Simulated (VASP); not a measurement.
# BaMg2As2 (P-3m1) in VASP: a series of runs

Runs on BaMg2As2. Level: r2SCAN. Tasks: single point.

Program: VASP 6.6.1. These are calculated values, not measurements. Logs are shortened: lines on timing, memory, paths and dates and some standing lists are left out, and cuts for length are marked.

### 1 The cell of the first run

It takes space group P-3m1 (No. 164, trigonal). Conventional cell: a = 4.511 Å, b = 4.511 Å, c = 7.766 Å, α = 90.00°, β = 90.00°, γ = 120.00°. Ba (site symmetry -3m) has 6 As at 3.35 Å and 6 Mg at 3.92 Å and 6 Ba at 4.51 Å within 4.6 Å. Mg (site symmetry 3m) has 4 As at 2.73 Å and 3 Mg at 3.23 Å within 3.6 Å. Within 3.6 Å of As (site symmetry 3m) lie 4 Mg at 2.73 Å and 3 Ba at 3.35 Å.

### 2 Single point, r2SCAN

The input, POSCAR:

```
BaMg2As2
1.0
    4.5110830347      0.0000000000      0.0000000000
   -2.2555415173      3.9067125066      0.0000000000
    0.0000000000      0.0000000000      7.7657747386
Ba Mg As
1 2 2
Direct
    0.0000000000      0.0000000000      0.0000000000
    0.6666666667      0.3333333333      0.3769669036
    0.3333333333      0.6666666667      0.6230330964
    0.6666666667      0.3333333333      0.7279577918
    0.3333333333      0.6666666667      0.2720422082
```

The input, INCAR.step1:

```
SYSTEM = BaMg2As2
ALGO     = Normal         ! electronic algorithm
EDIFF    = 1E-5           ! SCF threshold, eV
ENCUT    = 660            ! plane-wave cutoff, eV
GGA      = PE             ! functional
GGA_COMPAT= .FALSE.      
ISMEAR   = 0              ! smearing method
LASPH    = .TRUE.         ! aspherical terms in the spheres
LCHARG   = .FALSE.        ! write CHGCAR
LREAL    = .FALSE.        ! projectors in reciprocal space
LWAVE    = .TRUE.         ! write WAVECAR
NBANDS   = 38             ! bands
NELM     = 120            ! most SCF steps
PREC     = Accurate       ! precision mode
SIGMA    = 0.02           ! smearing width, eV
```

The input, INCAR.step2:

```
SYSTEM = BaMg2As2
ALGO     = Normal         ! electronic algorithm
EDIFF    = 1E-6           ! SCF threshold, eV
ENCUT    = 660            ! plane-wave cutoff, eV
GGA_COMPAT= .FALSE.      
ISIF     = 2              ! what is computed and relaxed
ISMEAR   = 0              ! smearing method
ISTART   = 1            
LASPH    = .TRUE.         ! aspherical terms in the spheres
LCHARG   = .TRUE.         ! write CHGCAR
LELF     = .TRUE.         ! ELF
LMIXTAU  = .TRUE.       
LREAL    = .FALSE.        ! projectors in reciprocal space
LVHAR    = .TRUE.       
LWAVE    = .FALSE.        ! write WAVECAR
METAGGA  = R2SCAN         ! meta-GGA
NBANDS   = 38             ! bands
NELM     = 120            ! most SCF steps
PREC     = Accurate       ! precision mode
SIGMA    = 0.02           ! smearing width, eV
```

The input, KPOINTS:

```
k-points
0
G
  9 9 4
  0 0 0
```

Potentials or basis: VASP PAW PBE potentials, release 64 (Ba_sv, Mg_sv, As_d).

Command:

```bash
> cat potpaw_PBE.64/Ba_sv/POTCAR potpaw_PBE.64/Mg_sv/POTCAR potpaw_PBE.64/As_d/POTCAR > POTCAR
> cp INCAR.step1 INCAR
> mpirun -np 1 vasp_std > vasp.out
> cp INCAR.step2 INCAR
> mpirun -np 1 vasp_std > vasp.out
```

OUTCAR:

```text
SYSTEM = BaMg2As2
   EDIFF = 1E-6
   ENCUT = 660
   ISIF = 2
   ISMEAR = 0
   ISTART = 1
   LASPH = .TRUE.
   LREAL = .FALSE.
   METAGGA = R2SCAN
   NELM = 120
   PREC = Accurate

 ion  position               nearest neighbor table
   1  0.000  0.000  0.000-   4 3.35   5 3.35   5 3.35   4 3.35   4 3.35   5 3.35
   2  0.667  0.333  0.377-
   3  0.333  0.667  0.623-
   4  0.667  0.333  0.728-   1 3.35   1 3.35   1 3.35
   5  0.333  0.667  0.272-   1 3.35   1 3.35   1 3.35

  LATTYP: Found a hexagonal cell.
 ALAT       =     4.5110830347
 C/A-ratio  =     1.7214878731

  Lattice vectors:

 A1 = (   4.5110830347,   0.0000000000,   0.0000000000)
 A2 = (  -2.2555415173,   3.9067125066,   0.0000000000)
 A3 = (   0.0000000000,   0.0000000000,   7.7657747386)

Analysis of symmetry for initial positions (statically):
=====================================================================
 Subroutine PRICEL returns:
 Original cell was already a primitive cell.

 Routine SETGRP: Setting up the symmetry group for a
 hexagonal supercell.

 Subroutine GETGRP returns: Found 12 space group operations
 (whereof 12 operations were pure point group operations)
 out of a pool of 24 trial point group operations.

The static configuration has the point symmetry D_3d.

Analysis of symmetry for dynamics (positions and initial velocities):
=====================================================================
 Subroutine PRICEL returns:
 Original cell was already a primitive cell.

 Routine SETGRP: Setting up the symmetry group for a
 hexagonal supercell.

 Subroutine GETGRP returns: Found 12 space group operations
 (whereof 12 operations were pure point group operations)
 out of a pool of 24 trial point group operations.

The dynamic configuration has the point symmetry D_3d.

 Subroutine INISYM returns: Found 12 space group operations
 (whereof 12 operations are pure point group operations),
 and found     1 'primitive' translations

----------------------------------------------------------------------------------------

                                     Primitive cell

  volume of cell :     136.8602

  direct lattice vectors                    reciprocal lattice vectors
     4.511083035  0.000000000  0.000000000     0.221676257  0.127984846  0.000000000
    -2.255541517  3.906712507  0.000000000     0.000000000  0.255969693  0.000000000
     0.000000000  0.000000000  7.765774739     0.000000000  0.000000000  0.128770153

  length of vectors
[... 91 lines left out ...]
   NSW    =      0    number of steps for IOM
   IBRION =     -1    ionic relax: 0-MD 1-quasi-New 2-CG
   NFREE  =      0    steps in history (QN), initial steepest desc. (CG)
   ISIF   =      2    stress and relaxation
   ISYM   =      2    0-nonsym 1-usesym 2-fastsym
   POTIM  = 0.5000    time-step for ionic-motion
   TEBEG  =    0.0;   TEEND  =   0.0 temperature during run
   PSTRESS=    0.0 pullay stress
   NELECT =      60.0000    total number of electrons
   NUPDOWN=      -1.0000    fix difference up-down
   EMIN   =  10.00;   EMAX   =-10.00  energy-range for DOS
   EFERMI =   0.00;   METHOD = LEGACY
   ISMEAR =     0;   SIGMA  =   0.02  broadening in eV -4-tet -1-fermi 0-gaus
   EFERMI_NEDOS =   21; number of points for ismear=-14 and -15
   IALGO  =     38    algorithm
   IMIX   =      4    mixing-type and parameters
     AMIX     =   0.40;   BMIX     =  1.00
     AMIX_MAG =   1.60;   BMIX_MAG =  1.00
  volume/ion in A,a.u.               =      27.37       184.72
  Fermi-wavevector in a.u.,A,eV,Ry     =   1.243654  2.350165 21.043794  1.546675
  Thomas-Fermi vector in A             =   2.377955
   LORBIT       =      0    0 simple, 1 ext, 2 COOP (PROOUT), +10 PAW based schemes
   METAGGA = R2SCAN    functional components
   LHFCALC =     F    Hartree Fock is set to
   AEXX    =    0.0000 exact exchange contribution
   IVDW    =     0    specifies the selected vdW correction
   LEPSILON=     F    determine dielectric tensor
   LRPA    =     F    only Hartree local field effects (RPA)
 non-spin polarized calculation
 Gauss-broadening in eV      SIGMA  =   0.02
  energy-cutoff  :      660.00
  volume of cell :      136.86
 maximum number of plane-waves:      5310
 NGX is ok and might be reduce to    40
   NGX = 19   NGY = 19   NGZ = 33

 number of electron      60.0000001 magnetization

 Free energy of the ion-electron system (eV)
  ---------------------------------------------------
  ext. energy  EPLUGINS =         0.00000000
  ---------------------------------------------------
  free energy    TOTEN  =       -69.99913114 eV

  energy without entropy =      -69.99913114  energy(sigma->0) =      -69.99913114

 E-fermi :   1.6890     XC(G=0):  -9.5654

 val. band max:        1.5893217785   @ k =   0.0000   0.0000   0.0000
 cond. band min:       3.0581108053   @ k =   0.4444   0.0000   0.0000
 fundamental gap:      1.4687890267
 Fermi energy:         1.6889598246

 k-point     1 :       0.0000    0.0000    0.0000
  band No.  band energies     occupation
      1     -76.6629      2.00000
      2     -76.6617      2.00000
      3     -41.7859      2.00000
      4     -41.7795      2.00000
      5     -41.7773      2.00000
      6     -41.7773      2.00000
[... 973 lines left out ...]
     37       7.0171      0.00000
     38       7.7306      0.00000

 [... further k-points ...]

------------------------ aborting loop because EDIFF is reached ----------------------------------------

  FORCE on cell =-STRESS in cart. coord.  units (eV):
  Direction    XX          YY          ZZ          XY          YZ          ZX
  --------------------------------------------------------------------------------------
  -------------------------------------------------------------------------------------
  Total       -0.5414454     -0.5414454     -0.4326604     -0.0000000      0.0000000      0.0000000
  in kB       -6.3385243     -6.3385243     -5.0650139     -0.0000000      0.0000000      0.0000000
  external PRESSURE =      -5.9140209 kB  Pullay stress =       0.0000000 kB

 VOLUME and BASIS-vectors are now :
 -----------------------------------------------------------------------------
  energy-cutoff  :      660.00
  volume of cell :      136.86
      direct lattice vectors                 reciprocal lattice vectors
     4.511083035  0.000000000  0.000000000     0.221676257  0.127984846  0.000000000
    -2.255541517  3.906712507  0.000000000     0.000000000  0.255969693  0.000000000
     0.000000000  0.000000000  7.765774739     0.000000000  0.000000000  0.128770153

 POSITION                                       TOTAL-FORCE (eV/Angst)
 -----------------------------------------------------------------------------------
      0.00000      0.00000      0.00000         0.000000      0.000000     -0.000000
      2.25554      1.30224      2.92744        -0.000000     -0.000000      0.049819
     -0.00000      2.60448      4.83833        -0.000000      0.000000     -0.049819
      2.25554      1.30224      5.65316         0.000000      0.000000     -0.182387
     -0.00000      2.60448      2.11262         0.000000     -0.000000      0.182387
 -----------------------------------------------------------------------------------
    total drift:                                0.000000     -0.000000      0.000000

  FREE ENERGIE OF THE ION-ELECTRON SYSTEM (eV)
  ---------------------------------------------------
  free  energy   TOTEN  =       -69.9991311410 eV

  energy  without entropy=      -69.9991311410  energy(sigma->0) =      -69.99913114
```

OUTCAR.step1:

```text
SYSTEM = BaMg2As2
   EDIFF = 1E-5
   ENCUT = 660
   GGA = PE
   ISMEAR = 0
   LASPH = .TRUE.
   LREAL = .FALSE.
   NELM = 120
[... 1216 lines left out ...]
     -0.00000      2.60448      4.83833        -0.000000      0.000000     -0.005418
      2.25554      1.30224      5.65316         0.000000      0.000000     -0.047335
     -0.00000      2.60448      2.11262        -0.000000     -0.000000      0.047335
 -----------------------------------------------------------------------------------
    total drift:                                0.000000     -0.000000      0.000000

  FREE ENERGIE OF THE ION-ELECTRON SYSTEM (eV)
  ---------------------------------------------------
  free  energy   TOTEN  =       -19.0662892507 eV

  energy  without entropy=      -19.0662892507  energy(sigma->0) =      -19.06628925
```

OSZICAR.step1:

```text
N       E                     dE             d eps       ncg     rms          rms(c)
DAV:   1     0.824086763249E+03    0.82409E+03   -0.34567E+04  4888   0.619E+03
DAV:   2     0.131091265786E+03   -0.69300E+03   -0.66989E+03  3948   0.148E+03
DAV:   3     0.183518309683E+01   -0.12926E+03   -0.12607E+03  3678   0.259E+02
DAV:   4    -0.181605549564E+02   -0.19996E+02   -0.19832E+02  5128   0.874E+01
DAV:   5    -0.199377859725E+02   -0.17772E+01   -0.17730E+01  4310   0.231E+01    0.871E+00
DAV:   6    -0.191579302868E+02    0.77986E+00   -0.35766E+00  4770   0.954E+00    0.390E+00
DAV:   7    -0.190590580895E+02    0.98872E-01   -0.73427E-01  4606   0.360E+00    0.125E+00
DAV:   8    -0.190638334521E+02   -0.47754E-02   -0.62804E-02  4160   0.231E+00    0.278E-01
DAV:   9    -0.190656334954E+02   -0.18000E-02   -0.44234E-03  4448   0.435E-01    0.134E-01
DAV:  10    -0.190661714796E+02   -0.53798E-03   -0.10267E-03  4164   0.307E-01    0.426E-02
DAV:  11    -0.190662755689E+02   -0.10409E-03   -0.13569E-04  3532   0.652E-02    0.140E-02
DAV:  12    -0.190662880778E+02   -0.12509E-04   -0.30297E-05  3270   0.470E-02    0.536E-03
DAV:  13    -0.190662892507E+02   -0.11729E-05   -0.20943E-06  2378   0.144E-02
   1 F= -.19066289E+02 E0= -.19066289E+02  d E =-.278324E-21
```

Wall time 10 min (1 thread of Intel Xeon 6975P-C (Granite Rapids), shared host); peak memory 0.57 GiB.

What came out:

| Item | Value |
| --- | --- |
| Free energy | -69.9991 eV |
| Pressure | -0.6 GPa |
| Largest force | 0.182 eV/Å |
| Band gap on the k mesh | 1.47 eV (least direct gap 1.95 eV) |

Forces on the atoms (eV/Å):
```
Ba   0.000  0.000  0.000
Mg   0.000  0.000  0.050
Mg   0.000  0.000 -0.050
As   0.000  0.000 -0.182
As   0.000  0.000  0.182
```

Stress tensor (GPa, compression positive):
```
-0.63  0.00  0.00
 0.00 -0.63  0.00
 0.00  0.00 -0.51
```

Levels at points of the mesh, in eV from the valence-band top:
| k point | band 27 | band 28 | band 29 | band 30 | band 31 | band 32 | band 33 | band 34 |
| --- | --- | --- | --- | --- | --- | --- | --- | --- |
| (0.00, 0.00, 0.00) | -0.89 | -0.05 | 0.00 | 0.00 | 1.95 | 2.74 | 2.91 | 3.67 |
| (0.00, 0.00, 0.50) | -0.56 | -0.56 | -0.47 | -0.47 | 2.43 | 3.20 | 3.43 | 3.43 |

Caveat: the PAW data sets were made with another functional, which shifts forces and pressure a little; spin-orbit coupling is left out, which moves the levels of the heavy elements; an odd mesh through Γ misses points on the zone boundary, where band edges can lie.

(Part 1 of 2 ends here.)
